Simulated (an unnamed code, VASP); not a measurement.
## Cross-check of Si2Ni between VASP and the unnamed code

Wanted: the spread between two codes on one cell, functional and k mesh.

Program: the unnamed code. Level of theory: plane waves, with VASP 6.6.1 beside it; single point at PBEsol. Results are calculated unless marked as measured.

## 1. Set-up

The structure is cubic, space group Fm-3m (No. 225). Conventional cell: a = 5.406 Å, b = 5.406 Å, c = 5.406 Å, α = 90.00°, β = 90.00°, γ = 90.00°. Ni has 8 Si at 2.34 Å nearest. Si has 4 Ni at 2.34 Å nearest. Farther neighbours are not listed.

Structure file:

```cif
data_structure
_symmetry_space_group_name_H-M 'Fm-3m'
_symmetry_Int_Tables_number 225
_cell_length_a 5.4060
_cell_length_b 5.4060
_cell_length_c 5.4060
_cell_angle_alpha 90.000
_cell_angle_beta 90.000
_cell_angle_gamma 90.000
_cell_volume 157.99
loop_
_atom_site_label
_atom_site_type_symbol
_atom_site_symmetry_multiplicity
_atom_site_Wyckoff_symbol
_atom_site_fract_x
_atom_site_fract_y
_atom_site_fract_z
_atom_site_occupancy
Ni1 Ni 4 a 0.00000 0.00000 0.00000 1
Si1 Si 8 c 0.25000 0.75000 0.25000 1
```

## 2. VASP: single point, PBEsol

With cell and atoms fixed, the geometry can't cause a difference; cores, projectors, grids and the points listed under the comparison can.

Lines of VASP's logs that name or quote its potential files are left out.

Contents of INCAR:

```
SYSTEM = Si2Ni
PREC = Accurate
ENCUT = 400
EDIFF = 1E-05
NELM = 100
ISMEAR = 0
SIGMA = 0.05
LREAL = .FALSE.
ALGO = Normal
GGA = PS
NBANDS = 27
ISPIN = 2
MAGMOM = 1 -1 0 0 0 0
LASPH = .TRUE.
LMAXMIX = 4
LORBIT = 11
LWAVE = .FALSE.
LCHARG = .FALSE.
KPAR = 8
```

Contents of POSCAR:

```
Si2Ni
1.0
    0.0000000000      2.7030000000      2.7030000000
    2.7030000000      0.0000000000      2.7030000000
    5.4060000000      5.4060000000      0.0000000000
Ni Si
2 4
Direct
    0.0000000000      0.0000000000      0.0000000000
    0.0000000000      0.0000000000      0.5000000000
    0.7500000000      0.7500000000      0.3750000000
    0.7500000000      0.7500000000      0.8750000000
    0.2500000000      0.2500000000      0.1250000000
    0.2500000000      0.2500000000      0.6250000000
```

Contents of KPOINTS:

```
Automatic mesh
0
Gamma
8 8 8
0 0 0
```

The projector-augmented-wave data sets are Ni and Si (PBE family, release 64).

Run with:

```sh
$ mpirun -np 8 vasp_std
```

Numbers of over 12 decimals in the logs are rounded to 6 here.

The program printed:

```text
[banner, memory and clock lines left out]
running    8 mpi-ranks, on    1 nodes
 distrk:  each k-point on    1 cores,    8 groups
 distr:  one band on    1 cores,    1 groups

 POSCAR found type information on POSCAR NiSi
 POSCAR found :  2 types and       6 ions
|                                                                             |
|           W    W    AA    RRRRR   N    N  II  N    N   GGGG   !!!           |
|           W    W   A  A   R    R  NN   N  II  NN   N  G    G  !!!           |
|           W    W  A    A  R    R  N N  N  II  N N  N  G       !!!           |
|           W WW W  AAAAAA  RRRRR   N  N N  II  N  N N  G  GGG   !            |
|           WW  WW  A    A  R   R   N   NN  II  N   NN  G    G                |
|           W    W  A    A  R    R  N    N  II  N    N   GGGG   !!!           |
|                                                                             |
|     For optimal performance we recommend to set                             |
|       NCORE = 2 up to number-of-cores-per-socket                            |
|     NCORE specifies how many cores store one orbital (NPAR=cpu/NCORE).      |
|     This setting can greatly improve the performance of VASP for DFT.       |
|     The default, NCORE=1 might be grossly inefficient on modern             |
|     multi-core architectures or massively parallel machines. Do your        |
|     Unfortunately you need to use the default for GW and RPA                |
|     calculations (for HF NCORE is supported but not extensively tested      |
|     yet).                                                                   |
|                                                                             |

|                                                                             |
|               ----> ADVICE to this user running VASP <----                  |
|                                                                             |
|     You enforced a specific xc type in the INCAR file but a different       |
|     [... a line on the potential file left out ...]
|     I HOPE YOU KNOW WHAT YOU ARE DOING!                                     |
|                                                                             |

 LDA part: xc-table for (Slater+PW92), standard interpolation
 POSCAR, INCAR and KPOINTS ok, starting setup
 FFT: planning ... GRIDC
 FFT: planning ... GRID_SOFT
 FFT: planning ... GRID
 WAVECAR not read
 entering main loop
       N       E                     dE             d eps       ncg     rms          rms(c)
DAV:   1     0.171945395786E+03    0.17195E+03   -0.12769E+04  7036   0.113E+03
DAV:   2    -0.291680819880E+02   -0.20111E+03   -0.18993E+03  7131   0.264E+02
DAV:   3    -0.419331481886E+02   -0.12765E+02   -0.12394E+02  8782   0.767E+01
DAV:   4    -0.422879198678E+02   -0.35477E+00   -0.35326E+00  8681   0.123E+01
DAV:   5    -0.422988460911E+02   -0.10926E-01   -0.10920E-01  9154   0.222E+00    0.251E+01
DAV:   6    -0.523007870431E+02   -0.10002E+02   -0.10894E+02  8264   0.186E+02    0.372E+01
DAV:   7    -0.384753003661E+02    0.13825E+02   -0.29752E+01  8546   0.111E+02    0.778E+00
DAV:   8    -0.381217953291E+02    0.35351E+00   -0.72717E+00 10738   0.375E+01    0.492E+00
DAV:   9    -0.379706226492E+02    0.15117E+00   -0.10768E+00  9635   0.147E+01    0.119E+00
DAV:  10    -0.379692253471E+02    0.13973E-02   -0.26306E-02 10137   0.213E+00    0.711E-01
DAV:  11    -0.379666574836E+02    0.25679E-02   -0.26296E-03  9171   0.377E-01    0.399E-01
DAV:  12    -0.379662824855E+02    0.37500E-03   -0.80580E-04  8483   0.215E-01    0.135E-01
DAV:  13    -0.379663126043E+02   -0.30119E-04   -0.66843E-05  8092   0.634E-02    0.854E-02
DAV:  14    -0.379662890590E+02    0.23545E-04   -0.38035E-05  7273   0.110E-01    0.390E-02
DAV:  15    -0.379662828680E+02    0.61910E-05   -0.24515E-05  5420   0.710E-02
   1 F= -.37966283E+02 E0= -.37964969E+02  d E =-.262871E-02  mag=    -0.0000
```

From OUTCAR (step 2):

```text
ion  position               nearest neighbor table
   1  0.000  0.000  0.000-   3 2.34   4 2.34   5 2.34   6 2.34   4 2.34   4 2.34   5 2.34   5 2.34

  LATTYP: Found a trigonal (rhomboedric) cell.
 ALAT       =     6.6209707747
 COS(alpha) =     0.8333333333

 Subroutine GETGRP returns: Found 12 space group operations
 (whereof 12 operations were pure point group operations)

The static configuration has the point symmetry D_3d.

 Found     65 irreducible k-points:

   k-points           NKPTS =     65   k-points in BZ     NKDIM =     65   number of bands    NBANDS=     27

   dimension x,y,z NGX =    28 NGY =   28 NGZ =   50
   dimension x,y,z NGXF=    56 NGYF=   56 NGZF=  100

   ENCUT  =  400.0 eV  29.40 Ry    5.42 a.u.   6.23  6.23 12.47*2*pi/ulx,y,z

   NELECT =      36.0000    total number of electrons

 k-points in reciprocal lattice and weights: Automatic mesh
   0.00000000  0.00000000  0.00000000       0.002
   0.12500000  0.00000000  0.00000000       0.012
   0.25000000  0.00000000  0.00000000       0.012
   0.37500000  0.00000000  0.00000000       0.012
   0.50000000  0.00000000  0.00000000       0.006
   0.12500000  0.12500000  0.00000000       0.012
   0.25000000  0.12500000  0.00000000       0.023
   0.37500000  0.12500000  0.00000000       0.023
   0.50000000  0.12500000  0.00000000       0.023
[...]
0.00000000  0.00000000  0.50000000       0.002
   0.50000000  0.00000000  0.50000000       0.006

 average (electrostatic) potential at core
       1 -82.1448       2 -82.1448       3 -79.6452       4 -79.6452       5 -79.6452
       6 -79.6452

 E-fermi :  10.3037

 spin component 1
 k-point     1 :       0.0000    0.0000    0.0000
  band No.  band energies     occupation
    ...
     12       7.0072      1.00000
     13       7.0072      1.00000
     14       8.9223      1.00000
     15       8.9223      1.00000
     16      10.0932      1.00000
     17      12.0672      0.00000
     18      12.0672      0.00000
     19      12.0673      0.00000
     20      12.1063      0.00000
     21      12.1647      0.00000
    ...

 k-point     2 :       0.1250    0.0000    0.0000
  band No.  band energies     occupation
    ...
     12       6.8754      1.00000
     13       6.9937      1.00000
     14       8.3435      1.00000
     15       8.5103      1.00000
     16       9.4886      1.00000
     17      10.9730      0.00000
     18      11.1441      0.00000
     19      11.2174      0.00000
     20      11.2184      0.00000
     21      12.8777      0.00000
    ...

 k-point     3 :       0.2500    0.0000    0.0000
  band No.  band energies     occupation
    ...
     14       7.8225      1.00000
     15       7.8431      1.00000
     16       7.8696      1.00000
     17      10.2273      0.98468
     18      10.2289      0.98287
     19      10.6216      0.00000
     20      11.4570      0.00000
     21      12.8269      0.00000
     22      12.8274      0.00000
     23      13.7969      0.00000
    ...

 k-point     4 :       0.3750    0.0000    0.0000
  band No.  band energies     occupation
    ...
     15       7.3541      1.00000
     16       7.3867      1.00000
     17       9.3409      1.00000
     18       9.3429      1.00000
     19      10.1977      0.99865
     20      11.9415      0.00000
     21      12.2828      0.00000
     22      12.3205      0.00000
     23      12.3214      0.00000
     24      13.1836      0.00000
    ...

 k-point     5 :       0.5000    0.0000    0.0000
  band No.  band energies     occupation
    ...
     15       7.0072      1.00000
     16       7.2314      1.00000
     17       8.9207      1.00000
     18       8.9229      1.00000
     19       9.9285      1.00000
     20      11.7044      0.00000
     21      12.1080      0.00000
     22      12.1647      0.00000
     23      12.1657      0.00000
     24      12.9653      0.00000
    ...

 k-point     6 :       0.1250    0.1250    0.0000
  band No.  band energies     occupation
    ...
     14       8.0923      1.00000
     15       9.0862      1.00000
     16      10.0054      1.00000
     17      10.2142      0.99434
     18      10.2147      0.99413
     19      11.3073      0.00000
     20      11.4467      0.00000
     21      12.5579      0.00000
     22      13.0719      0.00000
     23      13.2428      0.00000
    ...

  Total       -0.7595084     -0.7595084     -0.7595084      0.0184757     -0.0184757     -0.0184757
  in kB      -15.4044096    -15.4044096    -15.4044096      0.3747259     -0.3747259     -0.3747259
  external PRESSURE =     -15.4044096 kB  Pullay stress =       0.0000000 kB

  energy-cutoff  :      400.00
  volume of cell :       78.99
      direct lattice vectors                 reciprocal lattice vectors
     0.000000000  2.703000000  2.703000000    -0.184979652  0.184979652  0.184979652
     2.703000000  0.000000000  2.703000000     0.184979652 -0.184979652  0.184979652
     5.406000000  5.406000000  0.000000000     0.092489826  0.092489826 -0.092489826

 POSITION                                       TOTAL-FORCE (eV/Angst)
 -----------------------------------------------------------------------------------
      0.00000      0.00000      0.00000         0.000000     -0.000000     -0.000000
      2.70300      2.70300      0.00000         0.000000     -0.000000     -0.000000
      4.05450      4.05450      4.05450        -0.010650     -0.010650      0.010650
      6.75750      6.75750      4.05450        -0.010650     -0.010650      0.010650
      1.35150      1.35150      1.35150         0.010650      0.010650     -0.010650
      4.05450      4.05450      1.35150         0.010650      0.010650     -0.010650
 -----------------------------------------------------------------------------------
    total drift:                               -0.000000      0.000000      0.000000

  FREE ENERGIE OF THE ION-ELECTRON SYSTEM (eV)
  ---------------------------------------------------
  free  energy   TOTEN  =       -37.9662828680 eV

  energy  without entropy=      -37.9636541621  energy(sigma->0) =      -37.96496852

 total charge
# of ion       s       p       d       tot
------------------------------------------
    1        0.565   0.810   8.450   9.825
    2        0.565   0.810   8.450   9.825
    3        0.739   0.843   0.000   1.582
    4        0.739   0.843   0.000   1.582
    5        0.739   0.843   0.000   1.582
    6        0.739   0.843   0.000   1.582
--------------------------------------------------
tot          4.085   4.993  16.899  25.977

 magnetization (x)
# of ion       s       p       d       tot
------------------------------------------
    1       -0.000  -0.000   0.000  -0.000
    2        0.000   0.000  -0.000   0.000
    3        0.000   0.000   0.000   0.000
    4       -0.000  -0.000   0.000  -0.000
    5       -0.000  -0.000   0.000  -0.000
    6        0.000   0.000   0.000   0.000
--------------------------------------------------
tot          0.000   0.000   0.000   0.000

[... 1 further part left out ...]
```

The moments of the start collapse, so the state is non-magnetic; other starts or orders were not tried. The PAW data sets were made with PBE, which is usual practice but a small mismatch for other functionals.

(Part 1 of 2 ends here.)

[Lines on the potential files, build, host, timing and source positions are cut from VASP's logs without a mark.]

[Logs are printed without paths, hosts, clocks, repeated set-up lines and the standing remarks that a program may print on its own settings, such as how far it seeks lower states.]

[Hosts, paths, dates, database ids (printed as entryN), source tags and the programs' standing remarks are cut or masked in the printed files.]
